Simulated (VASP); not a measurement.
# SrAl2H2 (P-3m1) in VASP: notebook, part 2 of 2

VASP 6.6.1.

### 3 Single point, PBEsol

File INCAR:

```
PREC = Accurate
ENCUT = 520
EDIFF = 1E-6
ISMEAR = 0
SIGMA = 0.15
LREAL = F
LASPH = T
NELM = 80
ALGO = Normal
ISIF = 2
LWAVE = F
LCHARG = F
GGA = PS
NBANDS = 17
```

File KPOINTS:

```
regular mesh
0
Gamma
  12 12 12
```

File POSCAR:

```
SrAl2H2
1.0
    4.4522964970      0.0000000000      0.0000000000
   -2.2261482485      3.8558018715      0.0000000000
    0.0000000000      0.0000000000      4.8774968217
Sr Al H
1 2 2
Direct
    0.0000000000      0.0000000000      0.0000000000
    0.3333333333      0.6666666667      0.4589000000
    0.6666666667      0.3333333333      0.5411000000
    0.3333333333      0.6666666667      0.0976000000
    0.6666666667      0.3333333333      0.9024000000
```

Potentials or basis: VASP PAW PBE potentials, release 64 (Sr_sv, Al, H).

On the command line:

```sh
cat potpaw_PBE.64/Sr_sv/POTCAR potpaw_PBE.64/Al/POTCAR potpaw_PBE.64/H/POTCAR > POTCAR
mpirun -np 1 vasp_std > vasp.out
```

OUTCAR:

```text
PREC = Accurate
   ENCUT = 520
   EDIFF = 1E-6
   ISMEAR = 0
   LREAL = F
   LASPH = T
   NELM = 80
   ISIF = 2
   GGA = PS

 ion  position               nearest neighbor table
   1  0.000  0.000  0.000-   4 2.61   5 2.61   4 2.61   5 2.61   5 2.61   4 2.61   2 3.41   3 3.41
                             2 3.41   3 3.41   2 3.41   3 3.41   3 3.68   2 3.68   2 3.68   3 3.68
   2  0.333  0.667  0.459-   4 1.76   3 2.60   3 2.60   3 2.60   1 3.41   1 3.41   1 3.41   1 3.68
                             1 3.68   1 3.68
   3  0.667  0.333  0.541-   5 1.76   2 2.60   2 2.60   2 2.60   1 3.41   1 3.41   1 3.41   1 3.68
                             1 3.68   1 3.68
   4  0.333  0.667  0.098-   2 1.76   1 2.61   1 2.61   1 2.61
   5  0.667  0.333  0.902-   3 1.76   1 2.61   1 2.61   1 2.61

  LATTYP: Found a hexagonal cell.
 ALAT       =     4.4522964970
 C/A-ratio  =     1.0955013497

  Lattice vectors:

 A1 = (   4.4522964970,   0.0000000000,   0.0000000000)
 A2 = (  -2.2261482485,   3.8558018715,   0.0000000000)
 A3 = (   0.0000000000,   0.0000000000,   4.8774968217)

Analysis of symmetry for initial positions (statically):
=====================================================================
 Subroutine PRICEL returns:
 Original cell was already a primitive cell.

 Routine SETGRP: Setting up the symmetry group for a
 hexagonal supercell.

 Subroutine GETGRP returns: Found 12 space group operations
 (whereof 12 operations were pure point group operations)
 out of a pool of 24 trial point group operations.

The static configuration has the point symmetry D_3d.

Analysis of symmetry for dynamics (positions and initial velocities):
=====================================================================
 Subroutine PRICEL returns:
 Original cell was already a primitive cell.

 Routine SETGRP: Setting up the symmetry group for a
 hexagonal supercell.

 Subroutine GETGRP returns: Found 12 space group operations
[... 125 lines left out ...]
   EFERMI_NEDOS =   21; number of points for ismear=-14 and -15
   IALGO  =     38    algorithm
   IMIX   =      4    mixing-type and parameters
     AMIX     =   0.40;   BMIX     =  1.00
     AMIX_MAG =   1.60;   BMIX_MAG =  1.00
  volume/ion in A,a.u.               =      16.75       113.01
  Fermi-wavevector in a.u.,A,eV,Ry     =   0.980694  1.853244 13.085562  0.961762
  Thomas-Fermi vector in A             =   2.111644
   LORBIT       =      0    0 simple, 1 ext, 2 COOP (PROOUT), +10 PAW based schemes
   GGA     = PS    functional components
   LHFCALC =     F    Hartree Fock is set to
   AEXX    =    0.0000 exact exchange contribution
   IVDW    =     0    specifies the selected vdW correction
   LEPSILON=     F    determine dielectric tensor
   LRPA    =     F    only Hartree local field effects (RPA)
 non-spin polarized calculation
 Gauss-broadening in eV      SIGMA  =   0.15
  energy-cutoff  :      520.00
  volume of cell :       83.73
 maximum number of plane-waves:      2274
 NGX is ok and might be reduce to    36
   NGX = 17   NGY = 17   NGZ = 19

 number of electron      17.9999999 magnetization

 Free energy of the ion-electron system (eV)
  ---------------------------------------------------
  ext. energy  EPLUGINS =         0.00000000
  ---------------------------------------------------
  free energy    TOTEN  =       -18.10786380 eV

  energy without entropy =      -18.10382171  energy(sigma->0) =      -18.10584275

 E-fermi :   3.9826     XC(G=0):  -9.1988

 val. band max:        3.9496976536   @ k =   0.5000   0.0000   0.0833
 cond. band min:       3.9875169584   @ k =   0.4167   0.0833   0.0000
 fundamental gap:      0.0378193048
 Fermi energy:         3.9826258539

 k-point     1 :       0.0000    0.0000    0.0000
  band No.  band energies     occupation
      1     -31.6102      2.00000
      2     -13.6826      2.00000
      3     -13.6090      2.00000
      4     -13.6090      2.00000
      5      -4.7233      2.00000
      6      -0.1178      2.00000
[... 457 lines left out ...]
      4     -13.6167      2.00000
      5      -4.3908      2.00000
      6      -0.6215      2.00000
[... 9 lines left out ...]
     16       8.6225      0.00000
     17       8.7837      0.00000

 [... further k-points ...]
[... 5 lines left out ...]
  --------------------------------------------------------------------------------------
  -------------------------------------------------------------------------------------
  Total        0.2921952      0.2921952     -2.2508273      0.0000000      0.0000000      0.0000000
  in kB        5.5909788      5.5909788    -43.0682242      0.0000000      0.0000000      0.0000000
  external PRESSURE =     -10.6287555 kB  Pullay stress =       0.0000000 kB

 VOLUME and BASIS-vectors are now :
 -----------------------------------------------------------------------------
  energy-cutoff  :      520.00
  volume of cell :       83.73
      direct lattice vectors                 reciprocal lattice vectors
     4.452296497  0.000000000  0.000000000     0.224603191  0.129674713  0.000000000
    -2.226148248  3.855801872  0.000000000     0.000000000  0.259349425  0.000000000
     0.000000000  0.000000000  4.877496822     0.000000000  0.000000000  0.205023199

 POSITION                                       TOTAL-FORCE (eV/Angst)
 -----------------------------------------------------------------------------------
      0.00000      0.00000      0.00000        -0.000000      0.000000     -0.000000
     -0.00000      2.57053      2.23828        -0.000000      0.000000     -0.113741
      2.22615      1.28527      2.63921         0.000000     -0.000000      0.113741
     -0.00000      2.57053      0.47604         0.000000     -0.000000      0.230015
      2.22615      1.28527      4.40145        -0.000000      0.000000     -0.230015
 -----------------------------------------------------------------------------------
    total drift:                               -0.000000      0.000000     -0.000000

  FREE ENERGIE OF THE ION-ELECTRON SYSTEM (eV)
  ---------------------------------------------------
  free  energy   TOTEN  =       -18.1078637967 eV

  energy  without entropy=      -18.1038217096  energy(sigma->0) =      -18.10584275
```

OSZICAR:

```text
N       E                     dE             d eps       ncg     rms          rms(c)
DAV:   1     0.457535440999E+02    0.45754E+02   -0.76156E+03  6570   0.913E+02
DAV:   2    -0.156321591651E+02   -0.61386E+02   -0.59138E+02  8415   0.163E+02
DAV:   3    -0.186186958875E+02   -0.29865E+01   -0.29720E+01 10677   0.297E+01
DAV:   4    -0.186844714929E+02   -0.65776E-01   -0.65747E-01  9145   0.389E+00
DAV:   5    -0.186854392055E+02   -0.96771E-03   -0.96768E-03 10063   0.458E-01    0.144E+01
DAV:   6    -0.182406346739E+02    0.44480E+00   -0.26399E-01  8445   0.296E+00    0.839E+00
DAV:   7    -0.181101654917E+02    0.13047E+00   -0.56998E-01  8487   0.415E+00    0.201E+00
DAV:   8    -0.181146622518E+02   -0.44968E-02   -0.63806E-02  8351   0.124E+00    0.228E+00
DAV:   9    -0.181167873978E+02   -0.21251E-02   -0.19303E-03  9417   0.267E-01    0.203E+00
DAV:  10    -0.181166957737E+02    0.91624E-04   -0.70636E-04  8479   0.175E-01    0.144E+00
DAV:  11    -0.181139104478E+02    0.27853E-02   -0.48228E-02  7871   0.130E+00    0.598E+00
DAV:  12    -0.181088531346E+02    0.50573E-02   -0.13648E-02  7256   0.805E-01    0.230E+00
DAV:  13    -0.181079249069E+02    0.92823E-03   -0.37024E-03 11182   0.350E-01    0.757E-01
DAV:  14    -0.181078592602E+02    0.65647E-04   -0.44583E-04  9542   0.135E-01    0.457E-02
DAV:  15    -0.181078714277E+02   -0.12168E-04   -0.77905E-05 10053   0.454E-02    0.201E-01
DAV:  16    -0.181078630825E+02    0.83452E-05   -0.27643E-05  8612   0.343E-02    0.421E-02
DAV:  17    -0.181078637967E+02   -0.71424E-06   -0.59829E-06 10045   0.126E-02
   1 F= -.18107864E+02 E0= -.18105843E+02  d E =-.404209E-02
```

Run time: 4.4 min. Hardware: 1 thread of Intel Xeon Platinum 8259CL at 2.50GHz (Skylake/Cascade Lake), shared host; peak memory 0.42 GiB.

Results:

* Free energy: -18.1079 eV
* Pressure: -1.1 GPa
* Largest force: 0.230 eV/Å
* Band gap on the k mesh: zero (band 9 reaches 4.51 eV, above the bottom of band 10 at 3.70 eV)

Forces in eV/Å, atoms in the order of the input:
```
Sr   0.000  0.000  0.000
Al   0.000  0.000 -0.114
Al   0.000  0.000  0.114
H    0.000  0.000  0.230
H    0.000  0.000 -0.230
```

Levels at points of the mesh, in eV from the Fermi level:
| k point | band 7 | band 8 | band 9 | band 10 | band 11 | band 12 |
| --- | --- | --- | --- | --- | --- | --- |
| (0.00, 0.00, 0.00) | -3.60 | -0.35 | -0.35 | 0.40 | 2.91 | 2.91 |
| (0.50, 0.00, 0.00) | -2.96 | -2.05 | -0.89 | -0.29 | 1.93 | 2.16 |
| (0.00, 0.00, 0.50) | -2.26 | 0.52 | 0.52 | 1.29 | 1.29 | 1.76 |
| (0.50, 0.00, 0.50) | -4.07 | -3.71 | -1.25 | 1.47 | 2.52 | 3.91 |

Caveat: the PAW data sets were made with another functional, which shifts forces and pressure a little.
